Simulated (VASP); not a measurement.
# HgPd (P4/mmm) in VASP: notebook, part 2 of 2

VASP 6.6.1. Earlier steps stand in the parts before.

## (4) Single point, PBEsol

This run uses another cell than the first one, of 17.46 Å³/atom, 1.062 times its volume.

The input, INCAR:

```
SYSTEM = HgPd
  PREC = Accurate
  ENCUT = 520
  EDIFF = 1E-7
  ISMEAR = 0
  SIGMA = 0.1
  LREAL = .FALSE.
  LASPH = .TRUE.
  NELM = 100
  ALGO = Fast
  ISIF = 2
  LWAVE = .FALSE.
  LCHARG = .FALSE.
  GGA = PS
  NBANDS = 18
```

The input, KPOINTS:

```
regular mesh
0
G
  14 14 12
  0 0 0
```

The input, POSCAR:

```
HgPd
1.0
    3.0393317276      0.0000000000      0.0000000000
    0.0000000000      3.0393317276      0.0000000000
    0.0000000000      0.0000000000      3.7792602170
Hg Pd
1 1
Direct
    0.0000000000      0.0000000000      0.0000000000
    0.5000000000      0.5000000000      0.5000000000
```

Potentials or basis: VASP PAW PBE potentials, release 64 (Hg, Pd).

Started as:

```
cat potpaw_PBE.64/Hg/POTCAR potpaw_PBE.64/Pd/POTCAR > POTCAR
mpirun -np 1 vasp_std > vasp.out
```

OUTCAR:

```text
SYSTEM = HgPd
   PREC = Accurate
   ENCUT = 520
   EDIFF = 1E-7
   ISMEAR = 0
   LREAL = .FALSE.
   LASPH = .TRUE.
   NELM = 100
   ISIF = 2
   GGA = PS

 ion  position               nearest neighbor table
   1  0.000  0.000  0.000-   2 2.86   2 2.86   2 2.86   2 2.86   2 2.86   2 2.86   2 2.86   2 2.86

   2  0.500  0.500  0.500-   1 2.86   1 2.86   1 2.86   1 2.86   1 2.86   1 2.86   1 2.86   1 2.86

  LATTYP: Found a simple tetragonal cell.
 ALAT       =     3.0393317276
 C/A-ratio  =     1.2434510464

  Lattice vectors:

 A1 = (   3.0393317276,   0.0000000000,   0.0000000000)
 A2 = (   0.0000000000,   3.0393317276,   0.0000000000)
 A3 = (   0.0000000000,   0.0000000000,   3.7792602170)

Analysis of symmetry for initial positions (statically):
=====================================================================
 Subroutine PRICEL returns:
 Original cell was already a primitive cell.

 Routine SETGRP: Setting up the symmetry group for a
 simple tetragonal supercell.

 Subroutine GETGRP returns: Found 16 space group operations
 (whereof 16 operations were pure point group operations)
 out of a pool of 16 trial point group operations.

The static configuration has the point symmetry D_4h.

Analysis of symmetry for dynamics (positions and initial velocities):
=====================================================================
 Subroutine PRICEL returns:
 Original cell was already a primitive cell.

 Routine SETGRP: Setting up the symmetry group for a
 simple tetragonal supercell.

 Subroutine GETGRP returns: Found 16 space group operations
 (whereof 16 operations were pure point group operations)
 out of a pool of 16 trial point group operations.

The dynamic configuration has the point symmetry D_4h.

 Subroutine INISYM returns: Found 16 space group operations
 (whereof 16 operations are pure point group operations),
 and found     1 'primitive' translations

----------------------------------------------------------------------------------------

                                     Primitive cell

  volume of cell :      34.9111

  direct lattice vectors                    reciprocal lattice vectors
     3.039331728  0.000000000  0.000000000     0.329019696  0.000000000  0.000000000
     0.000000000  3.039331728  0.000000000     0.000000000  0.329019696  0.000000000
     0.000000000  0.000000000  3.779260217     0.000000000  0.000000000  0.264602050

  length of vectors
     3.039331728  3.039331728  3.779260217     0.329019696  0.329019696  0.264602050

  position of ions in fractional coordinates (direct lattice)
     0.000000000  0.000000000  0.000000000
     0.500000000  0.500000000  0.500000000

  ion indices of the primitive-cell ions
   primitive index   ion index
                 1           1
                 2           2

----------------------------------------------------------------------------------------

 KPOINTS: regular mesh

Automatic generation of k-mesh.
 Grid dimensions read from file:
 generate k-points for:   14   14   12

 Generating k-lattice:

  Cartesian coordinates                     Fractional coordinates (reciprocal lattice)
     0.023501407  0.000000000  0.000000000     0.071428571  0.000000000  0.000000000
     0.000000000  0.023501407  0.000000000     0.000000000  0.071428571  0.000000000
     0.000000000  0.000000000  0.022050171     0.000000000  0.000000000  0.083333333

  Length of vectors
     0.023501407  0.023501407  0.022050171

  Shift w.r.t. Gamma in fractional coordinates (k-lattice)
     0.000000000  0.000000000  0.000000000

 Subroutine IBZKPT returns following result:
 ===========================================

 Found    252 irreducible k-points:

 Following reciprocal coordinates:
            Coordinates               Weight
  0.000000  0.000000  0.000000      1.000000
  0.071429  0.000000  0.000000      4.000000
  0.142857  0.000000  0.000000      4.000000
  0.214286  0.000000  0.000000      4.000000
  0.285714  0.000000  0.000000      4.000000
  0.357143  0.000000  0.000000      4.000000
[... 16 lines left out ...]
  0.285714  0.214286  0.000000      8.000000
  0.357143  0.214286  0.000000      8.000000
 [... further k-points ...]
   k-points           NKPTS =    252   k-points in BZ     NKDIM =    252   number of bands    NBANDS=     18
   number of dos      NEDOS =    301   number of ions     NIONS =      2
   total plane-waves  NPLWV =  16128
   dimension x,y,z NGX =    24 NGY =   24 NGZ =   28
   dimension x,y,z NGXF=    48 NGYF=   48 NGZF=   56
   ions per type =               1   1
   NGX,Y,Z   is equivalent  to a cutoff of  13.13, 13.13, 12.32 a.u.
   NGXF,Y,Z  is equivalent  to a cutoff of  26.26, 26.26, 24.63 a.u.
 SYSTEM =  HgPd
   PREC   = accura    normal or accurate (medium, high low for compatibility)
   ISTART =      0    job   : 0-new  1-cont  2-samecut
   ICHARG =      2    charge: 1-file 2-atom 10-const
   ISPIN  =      1    spin polarized calculation?
   LNONCOLLINEAR =      F non collinear calculations
   LSORBIT =      F    spin-orbit coupling
   LASPH  =      T    aspherical Exc in radial PAW
   ENCUT  =  520.0 eV  38.22 Ry    6.18 a.u.   5.65  5.65  7.03*2*pi/ulx,y,z
   NELM   =    100;   NELMIN=  2; NELMDL= -5     # of ELM steps
   EDIFF  = 0.1E-06   stopping-criterion for ELM
   LREAL  =      F    real-space projection
   EDIFFG = 0.1E-05   stopping-criterion for IOM
   NSW    =      0    number of steps for IOM
   IBRION =     -1    ionic relax: 0-MD 1-quasi-New 2-CG
   NFREE  =      0    steps in history (QN), initial steepest desc. (CG)
   ISIF   =      2    stress and relaxation
   ISYM   =      2    0-nonsym 1-usesym 2-fastsym
   POTIM  = 0.5000    time-step for ionic-motion
   TEBEG  =    0.0;   TEEND  =   0.0 temperature during run
   PSTRESS=    0.0 pullay stress
   NELECT =      22.0000    total number of electrons
   NUPDOWN=      -1.0000    fix difference up-down
   EMIN   =  10.00;   EMAX   =-10.00  energy-range for DOS
   EFERMI =   0.00;   METHOD = LEGACY
   ISMEAR =     0;   SIGMA  =   0.10  broadening in eV -4-tet -1-fermi 0-gaus
   EFERMI_NEDOS =   21; number of points for ismear=-14 and -15
   IALGO  =     68    algorithm
   IMIX   =      4    mixing-type and parameters
     AMIX     =   0.40;   BMIX     =  1.00
     AMIX_MAG =   1.60;   BMIX_MAG =  1.00
  volume/ion in A,a.u.               =      17.46       117.80
  Fermi-wavevector in a.u.,A,eV,Ry     =   1.403551  2.652326 26.802853  1.969954
  Thomas-Fermi vector in A             =   2.526201
   LORBIT       =      0    0 simple, 1 ext, 2 COOP (PROOUT), +10 PAW based schemes
   GGA     = PS    functional components
   LHFCALC =     F    Hartree Fock is set to
   AEXX    =    0.0000 exact exchange contribution
   IVDW    =     0    specifies the selected vdW correction
   LEPSILON=     F    determine dielectric tensor
   LRPA    =     F    only Hartree local field effects (RPA)
 non-spin polarized calculation
 RMM-DIIS sequential band-by-band and
 Gauss-broadening in eV      SIGMA  =   0.10
  energy-cutoff  :      520.00
  volume of cell :       34.91
 maximum number of plane-waves:       956
 NGX is ok and might be reduce to    24
   NGX = 11   NGY = 11   NGZ = 15

 number of electron      22.0000001 magnetization

 Free energy of the ion-electron system (eV)
  ---------------------------------------------------
  ext. energy  EPLUGINS =         0.00000000
  ---------------------------------------------------
  free energy    TOTEN  =        -6.97895907 eV

  energy without entropy =       -6.97638821  energy(sigma->0) =       -6.97767364

 E-fermi :   6.4032     XC(G=0): -12.5585

 val. band max:        6.3726335940   @ k =   0.0714   0.0714   0.2500
 cond. band min:       6.4082247979   @ k =   0.2857   0.2143   0.5000
 fundamental gap:      0.0355912039
 Fermi energy:         6.4032316765

 k-point     1 :       0.0000    0.0000    0.0000
  band No.  band energies     occupation
      1      -3.1428      2.00000
      2      -2.0095      2.00000
      3      -1.6820      2.00000
      4      -0.4619      2.00000
      5      -0.4619      2.00000
      6       0.0164      2.00000
[... 10 lines left out ...]
     17      21.9219      0.00000
     18      22.5873      0.00000
[... 463 lines left out ...]
 k-point    24 :       0.3571    0.2143    0.0000
  band No.  band energies     occupation
      1      -1.3334      2.00000
      2      -1.1346      2.00000
      3      -1.0912      2.00000
      4      -0.8422      2.00000
      5      -0.7382      2.00000
      6       0.7953      2.00000
[... 10 lines left out ...]
     17      19.3586      0.00000
     18      19.7990      0.00000

 [... further k-points ...]

------------------------ aborting loop because EDIFF is reached ----------------------------------------

  FORCE on cell =-STRESS in cart. coord.  units (eV):
  Direction    XX          YY          ZZ          XY          YZ          ZX
  --------------------------------------------------------------------------------------
  -------------------------------------------------------------------------------------
  Total       -0.6874736     -0.6874736     -0.6622710      0.0000000      0.0000000      0.0000000
  in kB      -31.5503064    -31.5503064    -30.3936803      0.0000000      0.0000000      0.0000000
  external PRESSURE =     -31.1647643 kB  Pullay stress =       0.0000000 kB

 VOLUME and BASIS-vectors are now :
 -----------------------------------------------------------------------------
  energy-cutoff  :      520.00
  volume of cell :       34.91
      direct lattice vectors                 reciprocal lattice vectors
     3.039331728  0.000000000  0.000000000     0.329019696  0.000000000  0.000000000
     0.000000000  3.039331728  0.000000000     0.000000000  0.329019696  0.000000000
     0.000000000  0.000000000  3.779260217     0.000000000  0.000000000  0.264602050

 POSITION                                       TOTAL-FORCE (eV/Angst)
 -----------------------------------------------------------------------------------
      0.00000      0.00000      0.00000         0.000000      0.000000      0.000000
      1.51967      1.51967      1.88963         0.000000      0.000000      0.000000
 -----------------------------------------------------------------------------------
    total drift:                                0.000000      0.000000     -0.000000

  FREE ENERGIE OF THE ION-ELECTRON SYSTEM (eV)
  ---------------------------------------------------
  free  energy   TOTEN  =        -6.9789590681 eV

  energy  without entropy=       -6.9763882103  energy(sigma->0) =       -6.97767364
```

It took 1.9 min on 1 thread of Intel Xeon Platinum 8259CL at 2.50GHz (Skylake/Cascade Lake), shared host; peak memory 0.27 GiB.

What came out:

| Property | Result |
| --- | --- |
| Free energy | -6.9790 eV |
| Pressure | -3.1 GPa |
| Band gap on the k mesh | none (metal or under the smearing width) |

Stress tensor (GPa, compression positive):
```
-3.16  0.00  0.00
 0.00 -3.16  0.00
 0.00  0.00 -3.04
```

Levels at points of the mesh, in eV from the Fermi level:
```
           k point  band 9  band 10  band 11  band 12  band 13  band 14
(0.00, 0.00, 0.00)   -1.47    -1.47    -1.30     2.40     7.87     8.25
(0.50, 0.00, 0.00)   -3.31    -2.32    -1.86     0.27     9.47     9.77
(0.50, 0.50, 0.00)   -1.65    -0.76     0.04     0.04     3.06     6.26
(0.00, 0.00, 0.50)   -2.25    -2.25    -1.88    -1.44    12.66    12.66
(0.50, 0.00, 0.50)   -1.47    -1.46    -1.31    -0.78     1.81     4.29
(0.50, 0.50, 0.50)   -1.64    -0.75     1.51     5.29     5.29     6.28
```

Caveat: the PAW data sets were made with another functional, which shifts forces and pressure a little. The run has no spin-orbit coupling, so splittings on Hg are missing.

## (5) Single point, PBEsol

This run uses another cell than the first one, of 17.96 Å³/atom, 1.093 times its volume.

The input, INCAR:

```
SYSTEM = HgPd
ALGO = Fast
EDIFF = 1E-6
ENCUT = 520
GGA = PS
ISIF = 2
ISMEAR = 0
LASPH = .TRUE.
LCHARG = .FALSE.
LREAL = .FALSE.
LWAVE = .FALSE.
NBANDS = 18
NELM = 100
PREC = Accurate
SIGMA = 0.1
```

The input, KPOINTS:

```
k-points
0
G
  14 14 12
  0 0 0
```

The input, POSCAR:

```
HgPd
1.0
    3.0685578640      0.0000000000      0.0000000000
    0.0000000000      3.0685578640      0.0000000000
    0.0000000000      0.0000000000      3.8156014869
Hg Pd
1 1
Direct
    0.0000000000      0.0000000000      0.0000000000
    0.5000000000      0.5000000000      0.5000000000
```

Started as:

```
cat potpaw_PBE.64/Hg/POTCAR potpaw_PBE.64/Pd/POTCAR > POTCAR
mpirun -np 1 vasp_std > vasp.out
```

Wall time 96 s (1 thread of Intel Xeon Platinum 8259CL at 2.50GHz (Skylake/Cascade Lake), shared host); peak memory 0.28 GiB.

Results (log left out):

* Free energy: -6.9489 eV
* Pressure: -6.5 GPa
* Band gap on the k mesh: none (metal or under the smearing width)

Stress tensor (GPa, compression positive):
```
-6.56  0.00  0.00
 0.00 -6.56  0.00
 0.00  0.00 -6.47
```

Levels at points of the mesh, in eV from the Fermi level:
```
           k point  band 7  band 8  band 9  band 10  band 11  band 12  band 13  band 14  band 15  band 16
(0.00, 0.00, 0.00)   -3.15   -2.60   -1.43    -1.43    -1.26     2.42     7.59     8.15     8.15    14.45
(0.50, 0.00, 0.00)   -3.56   -3.25   -3.17    -2.22    -1.79     0.25     9.27     9.55    10.42    10.59
(0.50, 0.50, 0.00)   -1.65   -1.63   -1.63    -0.74     0.11     0.11     2.87     6.06     9.80    10.63
(0.00, 0.00, 0.50)   -5.14   -3.50   -2.16    -2.16    -1.80    -1.39    12.40    12.40    13.80    13.97
(0.50, 0.00, 0.50)   -2.83   -1.61   -1.42    -1.36    -1.28    -0.68     1.68     4.13    13.64    14.06
(0.50, 0.50, 0.50)   -3.74   -3.74   -1.58    -0.74     1.38     5.19     5.19     6.17     6.17     6.77
```

Caveat: the PAW data sets were made with another functional, which shifts forces and pressure a little.

## (6) The runs side by side

```tsv
cell	further INCAR settings	gap on the mesh (eV)	pressure (GPa)
P4/mmm, 16.44 Å³/atom	ALGO = Fast; EDIFF = 1e-06; NBANDS = 18	none	6.0
P4/mmm, 16.95 Å³/atom	ALGO = Fast; EDIFF = 1e-06; NBANDS = 18	none	1.0
P4/mmm, 17.46 Å³/atom	ALGO = Fast; EDIFF = 1e-07; NBANDS = 18	none	-3.1
P4/mmm, 17.96 Å³/atom	ALGO = Fast; EDIFF = 1e-06; NBANDS = 18	none	-6.5
```

Alike in all rows: task single point; level PBEsol; potentials or basis VASP PAW PBE potentials, release 64 (Hg, Pd); no spin polarisation; k mesh 14 × 14 × 12; cutoff (eV) 520; smearing gaussian 0.1 eV.

Every run on the cell as given and a fine mesh finds a metal.

Caveats: the PAW data sets were made with another functional, which shifts forces and pressure a little.

Total energies depend on the potentials used, so only differences within one code and one set of settings carry meaning.
